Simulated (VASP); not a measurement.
# NiIr3 (I4/mmm) in VASP: further runs

Runs on NiIr3. Level: PBEsol. Tasks: single point.

Program: VASP 6.6.1. These are calculated values, not measurements. Logs are shortened: lines on timing, memory, paths and dates and some standing lists are left out, and cuts for length are marked.

**1. The cell of the first run**

The structure is tetragonal, space group I4/mmm (No. 139). The conventional cell has a = 3.787 Å, b = 3.787 Å, c = 7.653 Å, α = 90.00°, β = 90.00°, γ = 90.00°. Ir (site symmetry 4/mmm) has 4 Ni at 2.68 Å and 8 Ir at 2.69 Å within 3.5 Å. Ir (site symmetry -4m2) has 8 Ir at 2.68 to 2.69 Å and 4 Ni at 2.69 Å within 3.5 Å. Ni (site symmetry 4/mmm) has 12 Ir at 2.68 to 2.69 Å within 3.5 Å.

**2. Single point, PBEsol, collinear spin, ferromagnetic start (13.72 Å³/atom)**

INCAR

```
  ALGO = Normal
  EDIFF = 1E-6
  ENCUT = 520
  GGA = PS
  ISIF = 2
  ISMEAR = -1
  ISPIN = 2
  LASPH = T
  LCHARG = F
  LMAXMIX = 4
  LORBIT = 11
  LREAL = F
  LWAVE = F
  MAGMOM = 0.6 0.6 0.6 1
  NBANDS = 30
  NELM = 150
  PREC = Accurate
  SIGMA = 0.05
```

KPOINTS

```
k-points
0
Gamma
  10 10 10
```

POSCAR

```
NiIr3
1.0
   -1.8934071365      1.8934071365      3.8265584857
    1.8934071365     -1.8934071365      3.8265584857
    1.8934071365      1.8934071365     -3.8265584857
Ir Ni
3 1
Direct
    0.5000000000      0.5000000000      0.0000000000
    0.2500000000      0.7500000000      0.5000000000
    0.7500000000      0.2500000000      0.5000000000
    0.0000000000      0.0000000000      0.0000000000
```

Potentials or basis: VASP PAW PBE potentials, release 64 (Ir, Ni).

On the command line:

```sh
> cat potpaw_PBE.64/Ir/POTCAR potpaw_PBE.64/Ni/POTCAR > POTCAR
> mpirun -np 1 vasp_std > vasp.out
```

OUTCAR:

```text
EDIFF = 1E-6
   ENCUT = 520
   GGA = PS
   ISIF = 2
   ISMEAR = -1
   ISPIN = 2
   LASPH = T
   LORBIT = 11
   LREAL = F
   NELM = 150
   PREC = Accurate

 ion  position               nearest neighbor table
   1  0.500  0.500  0.000-   4 2.68   4 2.68   4 2.68   4 2.68   3 2.69   2 2.69   3 2.69   3 2.69
                             2 2.69   2 2.69   3 2.69   2 2.69
   2  0.250  0.750  0.500-   3 2.68   3 2.68   3 2.68   3 2.68   4 2.69   1 2.69   4 2.69   1 2.69
                             4 2.69   4 2.69   1 2.69   1 2.69
   3  0.750  0.250  0.500-   2 2.68   2 2.68   2 2.68   2 2.68   4 2.69   1 2.69   4 2.69   4 2.69
                             1 2.69   1 2.69   4 2.69   1 2.69
   4  0.000  0.000  0.000-   1 2.68   1 2.68   1 2.68   1 2.68   3 2.69   2 2.69   3 2.69   2 2.69
                             3 2.69   3 2.69   2 2.69   2 2.69

  LATTYP: Found a body centered tetragonal cell.
 ALAT       =     3.7868142730
 C/A-ratio  =     2.0209908434

  Lattice vectors:

 A1 = (  -1.8934071365,   1.8934071365,   3.8265584857)
 A2 = (   1.8934071365,  -1.8934071365,   3.8265584857)
 A3 = (   1.8934071365,   1.8934071365,  -3.8265584857)

Analysis of symmetry for initial positions (statically):
=====================================================================
 Subroutine PRICEL returns:
 Original cell was already a primitive cell.

 Routine SETGRP: Setting up the symmetry group for a
 body centered tetragonal supercell.

 Subroutine GETGRP returns: Found 16 space group operations
 (whereof 16 operations were pure point group operations)
 out of a pool of 16 trial point group operations.

The static configuration has the point symmetry D_4h.

Analysis of symmetry for dynamics (positions and initial velocities):
=====================================================================
 Subroutine PRICEL returns:
 Original cell was already a primitive cell.

 Routine SETGRP: Setting up the symmetry group for a
 body centered tetragonal supercell.

 Subroutine GETGRP returns: Found 16 space group operations
 (whereof 16 operations were pure point group operations)
 out of a pool of 16 trial point group operations.

The dynamic configuration has the point symmetry D_4h.

Analysis of structural, dynamic, and magnetic symmetry:
=====================================================================
 Subroutine PRICEL returns:
 Original cell was already a primitive cell.

 Routine SETGRP: Setting up the symmetry group for a
 body centered tetragonal supercell.

 Subroutine GETGRP returns: Found 16 space group operations
 (whereof 16 operations were pure point group operations)
 out of a pool of 16 trial point group operations.

The overall configuration has the point symmetry D_4h.

 Subroutine INISYM returns: Found 16 space group operations
 (whereof 16 operations are pure point group operations),
 and found     1 'primitive' translations

----------------------------------------------------------------------------------------

                                     Primitive cell

  volume of cell :      54.8727

  direct lattice vectors                    reciprocal lattice vectors
    -1.893407137  1.893407137  3.826558486     0.000000000  0.264074213  0.130665715
     1.893407137 -1.893407137  3.826558486     0.264074213  0.000000000  0.130665715
     1.893407137  1.893407137 -3.826558486     0.264074213  0.264074213  0.000000000

  length of vectors
     4.670388743  4.670388743  4.670388743     0.294633194  0.294633194  0.373457334

  position of ions in fractional coordinates (direct lattice)
     0.500000000  0.500000000  0.000000000
     0.250000000  0.750000000  0.500000000
     0.750000000  0.250000000  0.500000000
     0.000000000  0.000000000  0.000000000

  ion indices of the primitive-cell ions
   primitive index   ion index
                 1           1
                 2           2
                 3           3
                 4           4

----------------------------------------------------------------------------------------

 KPOINTS: k-points

Automatic generation of k-mesh.
 Grid dimensions read from file:
 generate k-points for:   10   10   10

 Generating k-lattice:

  Cartesian coordinates                     Fractional coordinates (reciprocal lattice)
     0.000000000  0.026407421  0.013066571     0.100000000  0.000000000  0.000000000
     0.026407421  0.000000000  0.013066571     0.000000000  0.100000000  0.000000000
     0.026407421  0.026407421  0.000000000     0.000000000  0.000000000  0.100000000

  Length of vectors
     0.029463319  0.029463319  0.037345733

  Shift w.r.t. Gamma in fractional coordinates (k-lattice)
     0.000000000  0.000000000  0.000000000

 Subroutine IBZKPT returns following result:
 ===========================================

 Found    102 irreducible k-points:

 Following reciprocal coordinates:
            Coordinates               Weight
  0.000000  0.000000  0.000000      1.000000
  0.100000  0.000000  0.000000      8.000000
  0.200000  0.000000  0.000000      8.000000
  0.300000  0.000000  0.000000      8.000000
  0.400000  0.000000  0.000000      8.000000
  0.500000 -0.000000  0.000000      4.000000
[... 16 lines left out ...]
  0.300000  0.300000  0.000000      8.000000
  0.400000  0.300000 -0.000000     16.000000
 [... further k-points ...]
   k-points           NKPTS =    102   k-points in BZ     NKDIM =    102   number of bands    NBANDS=     30
   number of dos      NEDOS =    301   number of ions     NIONS =      4
   total plane-waves  NPLWV =  46656
   dimension x,y,z NGX =    36 NGY =   36 NGZ =   36
   dimension x,y,z NGXF=    72 NGYF=   72 NGZF=   72
   ions per type =               3   1
   NGX,Y,Z   is equivalent  to a cutoff of  12.81, 12.81, 12.81 a.u.
   NGXF,Y,Z  is equivalent  to a cutoff of  25.63, 25.63, 25.63 a.u.
 SYSTEM =  unknown system
   PREC   = accura    normal or accurate (medium, high low for compatibility)
   ISTART =      0    job   : 0-new  1-cont  2-samecut
   ICHARG =      2    charge: 1-file 2-atom 10-const
   ISPIN  =      2    spin polarized calculation?
   LNONCOLLINEAR =      F non collinear calculations
   LSORBIT =      F    spin-orbit coupling
   LASPH  =      T    aspherical Exc in radial PAW
   ENCUT  =  520.0 eV  38.22 Ry    6.18 a.u.   8.68  8.68  8.68*2*pi/ulx,y,z
   NELM   =    150;   NELMIN=  2; NELMDL= -5     # of ELM steps
   EDIFF  = 0.1E-05   stopping-criterion for ELM
   LREAL  =      F    real-space projection
   EDIFFG = 0.1E-04   stopping-criterion for IOM
   NSW    =      0    number of steps for IOM
   IBRION =     -1    ionic relax: 0-MD 1-quasi-New 2-CG
   NFREE  =      0    steps in history (QN), initial steepest desc. (CG)
   ISIF   =      2    stress and relaxation
   ISYM   =      2    0-nonsym 1-usesym 2-fastsym
   POTIM  = 0.5000    time-step for ionic-motion
   TEBEG  =    0.0;   TEEND  =   0.0 temperature during run
   PSTRESS=    0.0 pullay stress
   NELECT =      37.0000    total number of electrons
   NUPDOWN=      -1.0000    fix difference up-down
   EMIN   =  10.00;   EMAX   =-10.00  energy-range for DOS
   EFERMI =   0.00;   METHOD = LEGACY
   ISMEAR =    -1;   SIGMA  =   0.05  broadening in eV -4-tet -1-fermi 0-gaus
   EFERMI_NEDOS =   21; number of points for ismear=-14 and -15
   IALGO  =     38    algorithm
   IMIX   =      4    mixing-type and parameters
     AMIX     =   0.40;   BMIX     =  1.00
     AMIX_MAG =   1.60;   BMIX_MAG =  1.00
  volume/ion in A,a.u.               =      13.72        92.57
  Fermi-wavevector in a.u.,A,eV,Ry     =   1.435566  2.712827 28.039578  2.060851
  Thomas-Fermi vector in A             =   2.554851
   LORBIT       =     11    0 simple, 1 ext, 2 COOP (PROOUT), +10 PAW based schemes
   GGA     = PS    functional components
   LHFCALC =     F    Hartree Fock is set to
   AEXX    =    0.0000 exact exchange contribution
   IVDW    =     0    specifies the selected vdW correction
   LEPSILON=     F    determine dielectric tensor
   LRPA    =     F    only Hartree local field effects (RPA)
 spin polarized calculation
  energy-cutoff  :      520.00
  volume of cell :       54.87
 maximum number of plane-waves:      1492
   NGX = 17   NGY = 17   NGZ = 17

 number of electron      37.0000000 magnetization       0.0017180

 number of electron      37.0000000 magnetization      -0.0002521

 Free energy of the ion-electron system (eV)
  ---------------------------------------------------
  ext. energy  EPLUGINS =         0.00000000
  ---------------------------------------------------
  free energy    TOTEN  =       -35.50695428 eV

  energy without entropy =      -35.46188171  energy(sigma->0) =      -35.48441800

 E-fermi :   9.4185     XC(G=0): -13.7918

 val. band max:        9.4111294356   @ k =  -0.4000   0.3000  -0.0000
 cond. band min:       9.4185434978   @ k =  -0.3000   0.3000   0.0000
 fundamental gap:      0.0074140622
 Fermi energy:         9.4185148237

 spin component 1

 k-point     1 :       0.0000    0.0000    0.0000
  band No.  band energies     occupation
      1      -0.9399      1.00000
      2       2.5342      1.00000
      3       3.0930      1.00000
      4       3.3377      1.00000
      5       4.7627      1.00000
      6       4.8829      1.00000
[... 781 lines left out ...]
     29      23.7983      0.00000
     30      24.8559      0.00000

 [... further k-points ...]

 spin component 2

 k-point     1 :       0.0000    0.0000    0.0000
  band No.  band energies     occupation
      1      -0.9399      1.00000
      2       2.5342      1.00000
      3       3.0930      1.00000
      4       3.3377      1.00000
      5       4.7626      1.00000
      6       4.8829      1.00000
[... 781 lines left out ...]
     29      23.7983      0.00000
     30      24.8558      0.00000

 [... further k-points ...]
[... 5 lines left out ...]
  --------------------------------------------------------------------------------------
  -------------------------------------------------------------------------------------
  Total       -3.7180683     -3.7180683     -3.8626838      0.0000000     -0.0000000      0.0000000
  in kB     -108.5604374   -108.5604374   -112.7829289      0.0000000     -0.0000000      0.0000000
  external PRESSURE =    -109.9679345 kB  Pullay stress =       0.0000000 kB

 VOLUME and BASIS-vectors are now :
 -----------------------------------------------------------------------------
  energy-cutoff  :      520.00
  volume of cell :       54.87
      direct lattice vectors                 reciprocal lattice vectors
    -1.893407137  1.893407137  3.826558486     0.000000000  0.264074213  0.130665715
     1.893407137 -1.893407137  3.826558486     0.264074213  0.000000000  0.130665715
     1.893407137  1.893407137 -3.826558486     0.264074213  0.264074213  0.000000000

 POSITION                                       TOTAL-FORCE (eV/Angst)
 -----------------------------------------------------------------------------------
      0.00000      0.00000      3.82656        -0.000000     -0.000000     -0.000000
      1.89341      0.00000      1.91328        -0.000000      0.000000     -0.000000
      0.00000      1.89341      1.91328         0.000000     -0.000000      0.000000
      0.00000      0.00000      0.00000        -0.000000     -0.000000     -0.000000
 -----------------------------------------------------------------------------------
    total drift:                               -0.000000      0.000000      0.000000

  FREE ENERGIE OF THE ION-ELECTRON SYSTEM (eV)
  ---------------------------------------------------
  free  energy   TOTEN  =       -35.5069542794 eV

  energy  without entropy=      -35.4618817135  energy(sigma->0) =      -35.48441800

 total charge

# of ion       s       p       d       tot
------------------------------------------
    1        0.669   0.712   6.899   8.280
    2        0.681   0.684   6.964   8.329
    3        0.681   0.684   6.964   8.329
    4        0.443   0.507   8.326   9.276
--------------------------------------------------
tot          2.473   2.588  29.152  34.214

 magnetization (x)

# of ion       s       p       d       tot
------------------------------------------
    1        0.000   0.000  -0.000  -0.000
    2        0.000   0.000  -0.000  -0.000
    3        0.000   0.000  -0.000  -0.000
    4       -0.000  -0.000  -0.000  -0.000
--------------------------------------------------
tot          0.000   0.000  -0.000  -0.000
```

It took 10 min on 1 thread of Intel Xeon Platinum 8488C (Sapphire Rapids), shared host; peak memory 0.41 GiB.

Results:

```yaml
Free_energy: -35.5070 eV
Pressure: -11.0 GPa
Net_moment: 0.00 μB per cell
Valence_electrons_inside_the_program's_atomic_spheres: Ir 8.28, 8.33 (each value once); Ni 9.28
```

Stress tensor (GPa, compression positive):
```
-10.86   0.00   0.00
  0.00 -10.86   0.00
  0.00   0.00 -11.28
```

Levels at points of the mesh, in eV from the Fermi level:
Spin up:
```
           k point  band 15  band 16  band 17  band 18  band 19  band 20  band 21  band 22
(0.00, 0.00, 0.00)    -1.01    -1.00     0.23     0.74     0.95     0.95     1.79     2.14
(0.50, 0.00, 0.00)    -1.42    -1.41    -1.36    -1.24    -0.45    -0.11     0.75     1.28
(0.50, 0.50, 0.00)    -1.28    -0.72    -0.55    -0.44     0.06     0.30     0.89     1.18
(0.50, 0.50, 0.50)    -0.77     0.17     0.18     0.37     1.13     1.13     1.25     2.01
```
Spin down:
```tsv
k point	band 16	band 17	band 18	band 19	band 20	band 21
(0.00, 0.00, 0.00)	-1.00	0.23	0.74	0.95	0.95	1.79
(0.50, 0.00, 0.00)	-1.41	-1.36	-1.24	-0.45	-0.11	0.75
(0.50, 0.50, 0.00)	-0.72	-0.55	-0.44	0.05	0.30	0.89
(0.50, 0.50, 0.50)	0.16	0.18	0.37	1.13	1.13	1.25
```

Caveat: the cell stands under tension; the PAW data sets were made with another functional, which shifts forces and pressure a little; spin-orbit coupling is left out, which moves the levels of the heavy elements.

[end of part 1 of 2]
